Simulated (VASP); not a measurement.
# NbRu (P4/mmm) in VASP: single point with r2SCAN

Aim: the single point of NbRu with r2SCAN.

Program: VASP 6.6.1. These are calculated values, not measurements. Logs are shortened: lines on timing, memory, paths and dates and some standing lists are left out, and cuts for length are marked.

## Step 1: The cell of the first run

Symmetry: P4/mmm, No. 123, tetragonal system. Conventional cell: a = 3.078 Å, b = 3.078 Å, c = 3.435 Å, α = 90.00°, β = 90.00°, γ = 90.00°. Within 3.7 Å of Ru (site symmetry 4/mmm) lie 8 Nb at 2.77 Å and 6 Ru at 3.08 to 3.44 Å. Nb (site symmetry 4/mmm) has 8 Ru at 2.77 Å and 6 Nb at 3.08 to 3.44 Å within 3.7 Å.

## Step 2: Single point, r2SCAN

File POSCAR:

```
NbRu
1.0
    3.0776123400      0.0000000000      0.0000000000
    0.0000000000      3.0776123400      0.0000000000
    0.0000000000      0.0000000000      3.4354742400
Ru Nb
1 1
Direct
    0.5000000000      0.5000000000      0.5000000000
    0.0000000000      0.0000000000      0.0000000000
```

File INCAR.step1:

```
SYSTEM = NbRu
PREC = Accurate ; ENCUT = 550
ISMEAR = -1 ; SIGMA = 0.1
LREAL = .FALSE. ; LASPH = .TRUE.
NELM = 120 ; NBANDS = 20
GGA = PE ; ALGO = Normal
EDIFF = 1E-5 ; LWAVE = .TRUE.
LCHARG = .FALSE. ; GGA_COMPAT = .FALSE.
```

File INCAR.step2:

```
SYSTEM = NbRu
PREC = Accurate ; ENCUT = 550
EDIFF = 1E-6 ; ISMEAR = -1
SIGMA = 0.1 ; LREAL = .FALSE.
LASPH = .TRUE. ; NELM = 120
ALGO = Normal ; ISIF = 2
LWAVE = .FALSE. ; LCHARG = .FALSE.
METAGGA = R2SCAN ; LMIXTAU = .TRUE.
NBANDS = 20 ; ISTART = 1
GGA_COMPAT = .FALSE.
```

File KPOINTS:

```
Automatic mesh
0
G
  11 11 10
  0 0 0
```

Potentials or basis: VASP PAW PBE potentials, release 64 (Ru_pv, Nb_sv).

Command:

```
> cat potpaw_PBE.64/Ru_pv/POTCAR potpaw_PBE.64/Nb_sv/POTCAR > POTCAR
> cp INCAR.step1 INCAR
> mpirun -np 1 vasp_std > vasp.out
> cp INCAR.step2 INCAR
> mpirun -np 1 vasp_std > vasp.out
```

OUTCAR:

```text
SYSTEM = NbRu
   PREC = Accurate
   ENCUT = 550
   EDIFF = 1E-6
   ISMEAR = -1
   LREAL = .FALSE.
   LASPH = .TRUE.
   NELM = 120
   ISIF = 2
   METAGGA = R2SCAN
   ISTART = 1

 ion  position               nearest neighbor table
   1  0.500  0.500  0.500-   2 2.77   2 2.77   2 2.77   2 2.77   2 2.77   2 2.77   2 2.77   2 2.77

   2  0.000  0.000  0.000-   1 2.77   1 2.77   1 2.77   1 2.77   1 2.77   1 2.77   1 2.77   1 2.77

  LATTYP: Found a simple tetragonal cell.
 ALAT       =     3.0776123400
 C/A-ratio  =     1.1162790698

  Lattice vectors:

 A1 = (   3.0776123400,   0.0000000000,   0.0000000000)
 A2 = (   0.0000000000,   3.0776123400,   0.0000000000)
 A3 = (   0.0000000000,   0.0000000000,   3.4354742400)

Analysis of symmetry for initial positions (statically):
=====================================================================
 Subroutine PRICEL returns:
 Original cell was already a primitive cell.

 Routine SETGRP: Setting up the symmetry group for a
 simple tetragonal supercell.

 Subroutine GETGRP returns: Found 16 space group operations
 (whereof 16 operations were pure point group operations)
 out of a pool of 16 trial point group operations.

The static configuration has the point symmetry D_4h.

Analysis of symmetry for dynamics (positions and initial velocities):
=====================================================================
 Subroutine PRICEL returns:
 Original cell was already a primitive cell.

 Routine SETGRP: Setting up the symmetry group for a
 simple tetragonal supercell.

 Subroutine GETGRP returns: Found 16 space group operations
 (whereof 16 operations were pure point group operations)
 out of a pool of 16 trial point group operations.

The dynamic configuration has the point symmetry D_4h.

 Subroutine INISYM returns: Found 16 space group operations
 (whereof 16 operations are pure point group operations),
 and found     1 'primitive' translations

----------------------------------------------------------------------------------------

                                     Primitive cell

  volume of cell :      32.5398

  direct lattice vectors                    reciprocal lattice vectors
     3.077612340  0.000000000  0.000000000     0.324927213  0.000000000  0.000000000
     0.000000000  3.077612340  0.000000000     0.000000000  0.324927213  0.000000000
     0.000000000  0.000000000  3.435474240     0.000000000  0.000000000  0.291080628

  length of vectors
     3.077612340  3.077612340  3.435474240     0.324927213  0.324927213  0.291080628

  position of ions in fractional coordinates (direct lattice)
     0.500000000  0.500000000  0.500000000
     0.000000000  0.000000000  0.000000000

  ion indices of the primitive-cell ions
   primitive index   ion index
                 1           1
                 2           2

----------------------------------------------------------------------------------------

 KPOINTS: Automatic mesh

Automatic generation of k-mesh.
 Grid dimensions read from file:
 generate k-points for:   11   11   10

 Generating k-lattice:

  Cartesian coordinates                     Fractional coordinates (reciprocal lattice)
     0.029538838  0.000000000  0.000000000     0.090909091  0.000000000  0.000000000
     0.000000000  0.029538838  0.000000000     0.000000000  0.090909091  0.000000000
     0.000000000  0.000000000  0.029108063     0.000000000  0.000000000  0.100000000

  Length of vectors
     0.029538838  0.029538838  0.029108063

  Shift w.r.t. Gamma in fractional coordinates (k-lattice)
     0.000000000  0.000000000  0.000000000

 Subroutine IBZKPT returns following result:
 ===========================================

 Found    126 irreducible k-points:

 Following reciprocal coordinates:
            Coordinates               Weight
  0.000000  0.000000  0.000000      1.000000
  0.090909  0.000000  0.000000      4.000000
  0.181818  0.000000  0.000000      4.000000
  0.272727  0.000000  0.000000      4.000000
  0.363636  0.000000  0.000000      4.000000
  0.454545  0.000000  0.000000      4.000000
[... 16 lines left out ...]
  0.090909  0.000000  0.100000      8.000000
  0.181818  0.000000  0.100000      8.000000
 [... further k-points ...]
   k-points           NKPTS =    126   k-points in BZ     NKDIM =    126   number of bands    NBANDS=     20
   number of dos      NEDOS =    301   number of ions     NIONS =      2
   total plane-waves  NPLWV =  16128
   dimension x,y,z NGX =    24 NGY =   24 NGZ =   28
   dimension x,y,z NGXF=    48 NGYF=   48 NGZF=   56
   ions per type =               1   1
   NGX,Y,Z   is equivalent  to a cutoff of  12.96, 12.96, 13.55 a.u.
   NGXF,Y,Z  is equivalent  to a cutoff of  25.93, 25.93, 27.10 a.u.
 SYSTEM =  NbRu
   PREC   = accura    normal or accurate (medium, high low for compatibility)
   ISTART =      1    job   : 0-new  1-cont  2-samecut
   ICHARG =      0    charge: 1-file 2-atom 10-const
   ISPIN  =      1    spin polarized calculation?
   LNONCOLLINEAR =      F non collinear calculations
   LSORBIT =      F    spin-orbit coupling
   LASPH  =      T    aspherical Exc in radial PAW
   ENCUT  =  550.0 eV  40.42 Ry    6.36 a.u.   5.89  5.89  6.57*2*pi/ulx,y,z
   NELM   =    120;   NELMIN=  2; NELMDL=  0     # of ELM steps
   EDIFF  = 0.1E-05   stopping-criterion for ELM
   LREAL  =      F    real-space projection
   EDIFFG = 0.1E-04   stopping-criterion for IOM
   NSW    =      0    number of steps for IOM
   IBRION =     -1    ionic relax: 0-MD 1-quasi-New 2-CG
   NFREE  =      0    steps in history (QN), initial steepest desc. (CG)
   ISIF   =      2    stress and relaxation
   ISYM   =      2    0-nonsym 1-usesym 2-fastsym
   POTIM  = 0.5000    time-step for ionic-motion
   TEBEG  =    0.0;   TEEND  =   0.0 temperature during run
   PSTRESS=    0.0 pullay stress
   NELECT =      27.0000    total number of electrons
   NUPDOWN=      -1.0000    fix difference up-down
   EMIN   =  10.00;   EMAX   =-10.00  energy-range for DOS
   EFERMI =   0.00;   METHOD = LEGACY
   ISMEAR =    -1;   SIGMA  =   0.10  broadening in eV -4-tet -1-fermi 0-gaus
   EFERMI_NEDOS =   21; number of points for ismear=-14 and -15
   IALGO  =     38    algorithm
   IMIX   =      4    mixing-type and parameters
     AMIX     =   0.40;   BMIX     =  1.00
     AMIX_MAG =   1.60;   BMIX_MAG =  1.00
  volume/ion in A,a.u.               =      16.27       109.79
  Fermi-wavevector in a.u.,A,eV,Ry     =   1.538360  2.907078 32.198878  2.366551
  Thomas-Fermi vector in A             =   2.644739
   LORBIT       =      0    0 simple, 1 ext, 2 COOP (PROOUT), +10 PAW based schemes
   METAGGA = R2SCAN    functional components
   LHFCALC =     F    Hartree Fock is set to
   AEXX    =    0.0000 exact exchange contribution
   IVDW    =     0    specifies the selected vdW correction
   LEPSILON=     F    determine dielectric tensor
   LRPA    =     F    only Hartree local field effects (RPA)
 non-spin polarized calculation
  energy-cutoff  :      550.00
  volume of cell :       32.54
 maximum number of plane-waves:       975
 NGX is ok and might be reduce to    24
   NGX = 11   NGY = 11   NGZ = 13

 number of electron      27.0000003 magnetization

 Free energy of the ion-electron system (eV)
  ---------------------------------------------------
  ext. energy  EPLUGINS =         0.00000000
  ---------------------------------------------------
  free energy    TOTEN  =       -50.75349602 eV

  energy without entropy =      -50.67490334  energy(sigma->0) =      -50.71419968

 E-fermi :  11.9609     XC(G=0): -14.2161

 val. band max:       11.9601128536   @ k =   0.4545   0.3636   0.4000
 cond. band min:      11.9736129116   @ k =   0.4545   0.1818   0.1000
 fundamental gap:      0.0135000580
 Fermi energy:        11.9608936607

 k-point     1 :       0.0000    0.0000    0.0000
  band No.  band energies     occupation
      1     -45.3856      2.00000
      2     -32.2748      2.00000
      3     -32.2138      2.00000
      4     -32.2138      2.00000
      5     -20.6017      2.00000
      6     -20.4445      2.00000
[... 12 lines left out ...]
     19      18.8473      0.00000
     20      21.8861      0.00000

 k-point     2 :       0.0909    0.0000    0.0000
  band No.  band energies     occupation
      1     -45.3820      2.00000
      2     -32.2729      2.00000
      3     -32.2255      2.00000
      4     -32.2124      2.00000
      5     -20.6004      2.00000
      6     -20.4892      2.00000
[... 12 lines left out ...]
     19      19.7869      0.00000
     20      21.2731      0.00000

 k-point     3 :       0.1818    0.0000    0.0000
  band No.  band energies     occupation
      1     -45.3725      2.00000
      2     -32.2677      2.00000
      3     -32.2567      2.00000
      4     -32.2084      2.00000
      5     -20.6075      2.00000
      6     -20.5971      2.00000
[... 12 lines left out ...]
     19      19.9097      0.00000
     20      20.7172      0.00000

 k-point     4 :       0.2727    0.0000    0.0000
  band No.  band energies     occupation
      1     -45.3599      2.00000
      2     -32.2973      2.00000
      3     -32.2609      2.00000
      4     -32.2031      2.00000
      5     -20.7595      2.00000
      6     -20.5928      2.00000
[... 12 lines left out ...]
     19      18.4700      0.00000
     20      20.7171      0.00000

 k-point     5 :       0.3636    0.0000    0.0000
  band No.  band energies     occupation
      1     -45.3484      2.00000
      2     -32.3344      2.00000
      3     -32.2546      2.00000
      4     -32.1983      2.00000
      5     -20.8965      2.00000
      6     -20.5888      2.00000
[... 12 lines left out ...]
     19      17.4915      0.00000
     20      20.7160      0.00000
[... 353 lines left out ...]
      6     -20.8696      2.00000
[... 12 lines left out ...]
     19      16.2703      0.00000
     20      20.7158      0.00000

 k-point    22 :       0.0000    0.0000    0.1000
  band No.  band energies     occupation
      1     -45.3849      2.00000
      2     -32.2775      2.00000
      3     -32.2130      2.00000
      4     -32.2130      2.00000
      5     -20.6234      2.00000
      6     -20.4453      2.00000
[... 12 lines left out ...]
     19      18.3171      0.00000
     20      21.1195      0.00000

 k-point    23 :       0.0909    0.0000    0.1000
  band No.  band energies     occupation
      1     -45.3813      2.00000
      2     -32.2759      2.00000
      3     -32.2248      2.00000
      4     -32.2116      2.00000
      5     -20.6217      2.00000
      6     -20.4889      2.00000
[... 12 lines left out ...]
     19      19.1688      0.00000
     20      20.7158      0.00000

 k-point    24 :       0.1818    0.0000    0.1000
  band No.  band energies     occupation
      1     -45.3716      2.00000
      2     -32.2724      2.00000
      3     -32.2557      2.00000
      4     -32.2077      2.00000
      5     -20.6234      2.00000
      6     -20.5985      2.00000
[... 12 lines left out ...]
     19      20.0578      0.00000
     20      21.2622      0.00000

 [... further k-points ...]

------------------------ aborting loop because EDIFF is reached ----------------------------------------

  FORCE on cell =-STRESS in cart. coord.  units (eV):
  Direction    XX          YY          ZZ          XY          YZ          ZX
  --------------------------------------------------------------------------------------
  -------------------------------------------------------------------------------------
  Total       -1.3118835     -1.3118835     -1.4403701      0.0000000      0.0000000      0.0000000
  in kB      -64.5938749    -64.5938749    -70.9202346      0.0000000      0.0000000      0.0000000
  external PRESSURE =     -66.7026615 kB  Pullay stress =       0.0000000 kB

 VOLUME and BASIS-vectors are now :
 -----------------------------------------------------------------------------
  energy-cutoff  :      550.00
  volume of cell :       32.54
      direct lattice vectors                 reciprocal lattice vectors
     3.077612340  0.000000000  0.000000000     0.324927213  0.000000000  0.000000000
     0.000000000  3.077612340  0.000000000     0.000000000  0.324927213  0.000000000
     0.000000000  0.000000000  3.435474240     0.000000000  0.000000000  0.291080628

 POSITION                                       TOTAL-FORCE (eV/Angst)
 -----------------------------------------------------------------------------------
      1.53881      1.53881      1.71774         0.000000      0.000000      0.000000
      0.00000      0.00000      0.00000         0.000000      0.000000      0.000000
 -----------------------------------------------------------------------------------
    total drift:                                0.000000      0.000000     -0.000000

  FREE ENERGIE OF THE ION-ELECTRON SYSTEM (eV)
  ---------------------------------------------------
  free  energy   TOTEN  =       -50.7534960170 eV

  energy  without entropy=      -50.6749033386  energy(sigma->0) =      -50.71419968
```

Wall time 3.4 min (1 thread of Intel Xeon (Emerald Rapids), shared host); peak memory 0.22 GiB.

What came out:

```
Free energy            : -50.7535 eV
Pressure               : -6.7 GPa
Band gap on the k mesh : zero (an odd number of electrons rules out a gap without spin polarisation)
```

Stress tensor (GPa, compression positive):
```
-6.46  0.00  0.00
 0.00 -6.46  0.00
 0.00  0.00 -7.09
```

Levels at points of the mesh, in eV from the Fermi level:
```
           k point  band 10  band 11  band 12  band 13  band 14  band 15  band 16  band 17
(0.00, 0.00, 0.00)    -5.46    -2.34    -2.34    -1.46     0.36     1.68     3.62     3.73
(0.00, 0.00, 0.50)    -3.73    -2.49    -1.75    -1.75    -0.81     0.16     0.54     0.54
```

Caveat: the cell stands under tension; the PAW data sets were made with another functional, which shifts forces and pressure a little.
